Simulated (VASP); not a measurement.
# GePd (Pnma) in VASP: single point with PBEsol

Aim: the single point of GePd with PBEsol.

Everything below comes from runs of VASP 6.6.1. Logs are shortened: lines on timing, memory, paths and dates and some standing lists are left out, and cuts for length are marked.

### 1 The cell of the first run

Symmetry: Pnma, No. 62, orthorhombic system. Conventional cell: a = 5.770 Å, b = 3.523 Å, c = 6.226 Å, α = 90.00°, β = 90.00°, γ = 90.00°. Within 3.3 Å of Ge (site symmetry m) lie 6 Pd at 2.49 to 2.63 Å and 2 Ge at 2.93 Å. Pd (site symmetry m) has 6 Ge at 2.49 to 2.63 Å and 4 Pd at 2.94 to 2.98 Å within 3.3 Å.

### 2 Single point, PBEsol

Contents of INCAR:

```
  ALGO = Normal
  EDIFF = 1E-7
  ENCUT = 520
  GGA = PS
  ISIF = 2
  ISMEAR = 0
  LASPH = T
  LCHARG = F
  LREAL = F
  LWAVE = F
  NBANDS = 58
  NELM = 100
  PREC = Accurate
  SIGMA = 0.1
```

Contents of KPOINTS:

```
k-points
0
Gamma
  6 10 6
```

Contents of POSCAR:

```
GePd
1.0
    5.7697658601      0.0000000000      0.0000000000
    0.0000000000      3.5225237599      0.0000000000
    0.0000000000      0.0000000000      6.2264209720
Ge Pd
4 4
Direct
    0.8154286575      0.7500000000      0.5780573179
    0.1845713425      0.2500000000      0.4219426821
    0.6845713425      0.2500000000      0.0780573179
    0.3154286575      0.7500000000      0.9219426821
    0.9948811772      0.7500000000      0.1891593249
    0.0051188228      0.2500000000      0.8108406751
    0.5051188228      0.2500000000      0.6891593249
    0.4948811772      0.7500000000      0.3108406751
```

Potentials or basis: VASP PAW PBE potentials, release 64 (Ge_d, Pd).

The run is started by

```console
$ cat potpaw_PBE.64/Ge_d/POTCAR potpaw_PBE.64/Pd/POTCAR > POTCAR
$ mpirun -np 1 vasp_std > vasp.out
```

OUTCAR:

```text
EDIFF = 1E-7
   ENCUT = 520
   GGA = PS
   ISIF = 2
   ISMEAR = 0
   LASPH = T
   LREAL = F
   NELM = 100
   PREC = Accurate

 ion  position               nearest neighbor table
   1  0.815  0.750  0.578-   8 2.49   6 2.53   6 2.53   7 2.61   7 2.61   5 2.63
   2  0.185  0.250  0.422-   7 2.49   5 2.53   5 2.53   8 2.61   8 2.61   6 2.63
   3  0.685  0.250  0.078-   6 2.49   8 2.53   8 2.53   5 2.61   5 2.61   7 2.63
   4  0.315  0.750  0.922-   5 2.49   7 2.53   7 2.53   6 2.61   6 2.61   8 2.63
   5  0.995  0.750  0.189-   4 2.49   2 2.53   2 2.53   3 2.61   3 2.61   1 2.63   6 2.94   6 2.94
                             8 2.98   8 2.98
   6  0.005  0.250  0.811-   3 2.49   1 2.53   1 2.53   4 2.61   4 2.61   2 2.63   5 2.94   5 2.94
                             7 2.98   7 2.98
   7  0.505  0.250  0.689-   2 2.49   4 2.53   4 2.53   1 2.61   1 2.61   3 2.63   8 2.94   8 2.94
                             6 2.98   6 2.98
   8  0.495  0.750  0.311-   1 2.49   3 2.53   3 2.53   2 2.61   2 2.61   4 2.63   7 2.94   7 2.94
                             5 2.98   5 2.98

  LATTYP: Found a simple orthorhombic cell.
 ALAT       =     3.5225237599
 B/A-ratio  =     1.6379636458
 C/A-ratio  =     1.7676022637

  Lattice vectors:

 A1 = (   0.0000000000,  -3.5225237599,   0.0000000000)
 A2 = (   5.7697658601,   0.0000000000,   0.0000000000)
 A3 = (   0.0000000000,   0.0000000000,   6.2264209720)

Analysis of symmetry for initial positions (statically):
=====================================================================
 Subroutine PRICEL returns:
 Original cell was already a primitive cell.

 Routine SETGRP: Setting up the symmetry group for a
 simple orthorhombic supercell.

 Subroutine GETGRP returns: Found  8 space group operations
 (whereof  2 operations were pure point group operations)
 out of a pool of  8 trial point group operations.

The static configuration has the point symmetry S_2 .
 The point group associated with its full space group is D_2h.

Analysis of symmetry for dynamics (positions and initial velocities):
=====================================================================
 Subroutine PRICEL returns:
 Original cell was already a primitive cell.

 Routine SETGRP: Setting up the symmetry group for a
 simple orthorhombic supercell.

 Subroutine GETGRP returns: Found  8 space group operations
 (whereof  2 operations were pure point group operations)
 out of a pool of  8 trial point group operations.

The dynamic configuration has the point symmetry S_2 .
 The point group associated with its full space group is D_2h.

 Subroutine INISYM returns: Found  8 space group operations
 (whereof  2 operations are pure point group operations),
 and found     1 'primitive' translations

----------------------------------------------------------------------------------------

                                     Primitive cell

  volume of cell :     126.5466

  direct lattice vectors                    reciprocal lattice vectors
     5.769765860  0.000000000  0.000000000     0.173317258  0.000000000  0.000000000
     0.000000000  3.522523760  0.000000000     0.000000000  0.283887368  0.000000000
     0.000000000  0.000000000  6.226420972     0.000000000  0.000000000  0.160605909

  length of vectors
     5.769765860  3.522523760  6.226420972     0.173317258  0.283887368  0.160605909

  position of ions in fractional coordinates (direct lattice)
     0.815428658  0.750000000  0.578057318
     0.184571342  0.250000000  0.421942682
     0.684571342  0.250000000  0.078057318
     0.315428658  0.750000000  0.921942682
     0.994881177  0.750000000  0.189159325
     0.005118823  0.250000000  0.810840675
     0.505118823  0.250000000  0.689159325
     0.494881177  0.750000000  0.310840675

  ion indices of the primitive-cell ions
   primitive index   ion index
                 1           1
                 2           2
                 3           3
                 4           4
                 5           5
                 6           6
                 7           7
                 8           8

----------------------------------------------------------------------------------------

 KPOINTS: k-points

Automatic generation of k-mesh.
 Grid dimensions read from file:
 generate k-points for:    6   10    6

 Generating k-lattice:

  Cartesian coordinates                     Fractional coordinates (reciprocal lattice)
     0.028886210  0.000000000  0.000000000     0.166666667  0.000000000  0.000000000
     0.000000000  0.028388737  0.000000000     0.000000000  0.100000000  0.000000000
     0.000000000  0.000000000  0.026767651     0.000000000  0.000000000  0.166666667

  Length of vectors
     0.028886210  0.028388737  0.026767651

  Shift w.r.t. Gamma in fractional coordinates (k-lattice)
     0.000000000  0.000000000  0.000000000

 Subroutine IBZKPT returns following result:
 ===========================================

 Found     96 irreducible k-points:

 Following reciprocal coordinates:
            Coordinates               Weight
  0.000000  0.000000  0.000000      1.000000
  0.166667  0.000000  0.000000      2.000000
  0.333333  0.000000  0.000000      2.000000
  0.500000  0.000000  0.000000      1.000000
  0.000000  0.100000  0.000000      2.000000
  0.166667  0.100000  0.000000      4.000000
[... 16 lines left out ...]
  0.333333  0.500000  0.000000      2.000000
  0.500000  0.500000  0.000000      1.000000
 [... further k-points ...]
   k-points           NKPTS =     96   k-points in BZ     NKDIM =     96   number of bands    NBANDS=     58
   number of dos      NEDOS =    301   number of ions     NIONS =      8
   total plane-waves  NPLWV =  64512
   dimension x,y,z NGX =    48 NGY =   28 NGZ =   48
   dimension x,y,z NGXF=    96 NGYF=   56 NGZF=   96
   ions per type =               4   4
   NGX,Y,Z   is equivalent  to a cutoff of  13.83, 13.21, 12.82 a.u.
   NGXF,Y,Z  is equivalent  to a cutoff of  27.66, 26.43, 25.63 a.u.
 SYSTEM =  unknown system
   PREC   = accura    normal or accurate (medium, high low for compatibility)
   ISTART =      0    job   : 0-new  1-cont  2-samecut
   ICHARG =      2    charge: 1-file 2-atom 10-const
   ISPIN  =      1    spin polarized calculation?
   LNONCOLLINEAR =      F non collinear calculations
   LSORBIT =      F    spin-orbit coupling
   LASPH  =      T    aspherical Exc in radial PAW
   ENCUT  =  520.0 eV  38.22 Ry    6.18 a.u.  10.73  6.55 11.58*2*pi/ulx,y,z
   NELM   =    100;   NELMIN=  2; NELMDL= -5     # of ELM steps
   EDIFF  = 0.1E-06   stopping-criterion for ELM
   LREAL  =      F    real-space projection
   EDIFFG = 0.1E-05   stopping-criterion for IOM
   NSW    =      0    number of steps for IOM
   IBRION =     -1    ionic relax: 0-MD 1-quasi-New 2-CG
   NFREE  =      0    steps in history (QN), initial steepest desc. (CG)
   ISIF   =      2    stress and relaxation
   ISYM   =      2    0-nonsym 1-usesym 2-fastsym
   POTIM  = 0.5000    time-step for ionic-motion
   TEBEG  =    0.0;   TEEND  =   0.0 temperature during run
   PSTRESS=    0.0 pullay stress
   NELECT =      96.0000    total number of electrons
   NUPDOWN=      -1.0000    fix difference up-down
   EMIN   =  10.00;   EMAX   =-10.00  energy-range for DOS
   EFERMI =   0.00;   METHOD = LEGACY
   ISMEAR =     0;   SIGMA  =   0.10  broadening in eV -4-tet -1-fermi 0-gaus
   EFERMI_NEDOS =   21; number of points for ismear=-14 and -15
   IALGO  =     38    algorithm
   IMIX   =      4    mixing-type and parameters
     AMIX     =   0.40;   BMIX     =  1.00
     AMIX_MAG =   1.60;   BMIX_MAG =  1.00
  volume/ion in A,a.u.               =      15.82       106.75
  Fermi-wavevector in a.u.,A,eV,Ry     =   1.493075  2.821503 30.331112  2.229274
  Thomas-Fermi vector in A             =   2.605522
   LORBIT       =      0    0 simple, 1 ext, 2 COOP (PROOUT), +10 PAW based schemes
   GGA     = PS    functional components
   LHFCALC =     F    Hartree Fock is set to
   AEXX    =    0.0000 exact exchange contribution
   IVDW    =     0    specifies the selected vdW correction
   LEPSILON=     F    determine dielectric tensor
   LRPA    =     F    only Hartree local field effects (RPA)
 non-spin polarized calculation
 Gauss-broadening in eV      SIGMA  =   0.10
  energy-cutoff  :      520.00
  volume of cell :      126.55
 maximum number of plane-waves:      3439
 NGX is ok and might be reduce to    48
   NGX = 21   NGY = 13   NGZ = 23

 number of electron      95.9999951 magnetization

 Free energy of the ion-electron system (eV)
  ---------------------------------------------------
  ext. energy  EPLUGINS =         0.00000000
  ---------------------------------------------------
  free energy    TOTEN  =       -47.66737103 eV

  energy without entropy =      -47.65761460  energy(sigma->0) =      -47.66249282

 E-fermi :   9.1525     XC(G=0): -12.5627

 val. band max:        9.1519888116   @ k =   0.3333   0.3000   0.3333
 cond. band min:       9.1539035064   @ k =   0.1667   0.3000   0.0000
 fundamental gap:      0.0019146948
 Fermi energy:         9.1524848818

 k-point     1 :       0.0000    0.0000    0.0000
  band No.  band energies     occupation
      1     -15.7302      2.00000
      2     -15.7260      2.00000
      3     -15.7150      2.00000
      4     -15.7110      2.00000
      5     -15.6873      2.00000
      6     -15.6796      2.00000
[... 50 lines left out ...]
     57      15.2667      0.00000
     58      15.3326      0.00000

 k-point     2 :       0.1667    0.0000    0.0000
  band No.  band energies     occupation
      1     -15.7298      2.00000
      2     -15.7261      2.00000
      3     -15.7145      2.00000
      4     -15.7109      2.00000
      5     -15.6871      2.00000
      6     -15.6797      2.00000
[... 50 lines left out ...]
     57      14.8727      0.00000
     58      15.7113      0.00000

 k-point     3 :       0.3333    0.0000    0.0000
  band No.  band energies     occupation
      1     -15.7287      2.00000
      2     -15.7266      2.00000
      3     -15.7131      2.00000
      4     -15.7110      2.00000
      5     -15.6861      2.00000
      6     -15.6807      2.00000
[... 1216 lines left out ...]
      3     -15.7136      2.00000
      4     -15.7136      2.00000
      5     -15.6875      2.00000
      6     -15.6875      2.00000
[... 50 lines left out ...]
     57      15.8298      0.00000
     58      15.8850      0.00000

 k-point    24 :       0.5000    0.5000    0.0000
  band No.  band energies     occupation
      1     -15.7141      2.00000
      2     -15.7141      2.00000
      3     -15.7141      2.00000
      4     -15.7141      2.00000
      5     -15.6849      2.00000
      6     -15.6849      2.00000
[... 50 lines left out ...]
     57      15.8228      0.00000
     58      15.8228      0.00000

 [... further k-points ...]
[... 5 lines left out ...]
  --------------------------------------------------------------------------------------
  -------------------------------------------------------------------------------------
  Total        0.0558932      0.1015013      0.0643435     -0.0000000      0.0000000      0.0000000
  in kB        0.7076507      1.2850837      0.8146375     -0.0000000      0.0000000      0.0000000
  external PRESSURE =       0.9357906 kB  Pullay stress =       0.0000000 kB

 VOLUME and BASIS-vectors are now :
 -----------------------------------------------------------------------------
  energy-cutoff  :      520.00
  volume of cell :      126.55
      direct lattice vectors                 reciprocal lattice vectors
     5.769765860  0.000000000  0.000000000     0.173317258  0.000000000  0.000000000
     0.000000000  3.522523760  0.000000000     0.000000000  0.283887368  0.000000000
     0.000000000  0.000000000  6.226420972     0.000000000  0.000000000  0.160605909

 POSITION                                       TOTAL-FORCE (eV/Angst)
 -----------------------------------------------------------------------------------
      4.70483      2.64189      3.59923         0.001743     -0.000000      0.001314
      1.06493      0.88063      2.62719        -0.001743     -0.000000     -0.001314
      3.94982      0.88063      0.48602        -0.001743     -0.000000      0.001314
      1.81995      2.64189      5.74040         0.001743      0.000000     -0.001314
      5.74023      2.64189      1.17779        -0.000356     -0.000000     -0.003760
      0.02953      0.88063      5.04864         0.000356     -0.000000      0.003760
      2.91442      0.88063      4.29100         0.000356     -0.000000     -0.003760
      2.85535      2.64189      1.93542        -0.000356     -0.000000      0.003760
 -----------------------------------------------------------------------------------
    total drift:                                0.000000      0.000000     -0.000000

  FREE ENERGIE OF THE ION-ELECTRON SYSTEM (eV)
  ---------------------------------------------------
  free  energy   TOTEN  =       -47.6673710339 eV

  energy  without entropy=      -47.6576145967  energy(sigma->0) =      -47.66249282
```

Run time: 7.3 min. Hardware: 1 thread of Intel Xeon 6975P-C (Granite Rapids), shared host; peak memory 0.61 GiB.

What came out:

```
Free energy            : -47.6674 eV
Pressure               : 0.1 GPa
Largest force          : 0.004 eV/Å
Band gap on the k mesh : zero (bands 48 and 49 overlap by 1.80 eV)
```

Forces in eV/Å, atoms in the order of the input:
```
Ge   0.002  0.000  0.001
Ge  -0.002  0.000 -0.001
Ge  -0.002  0.000  0.001
Ge   0.002  0.000 -0.001
Pd   0.000  0.000 -0.004
Pd   0.000  0.000  0.004
Pd   0.000  0.000 -0.004
Pd   0.000  0.000  0.004
```

Caveat: the PAW data sets were made with another functional, which shifts forces and pressure a little.
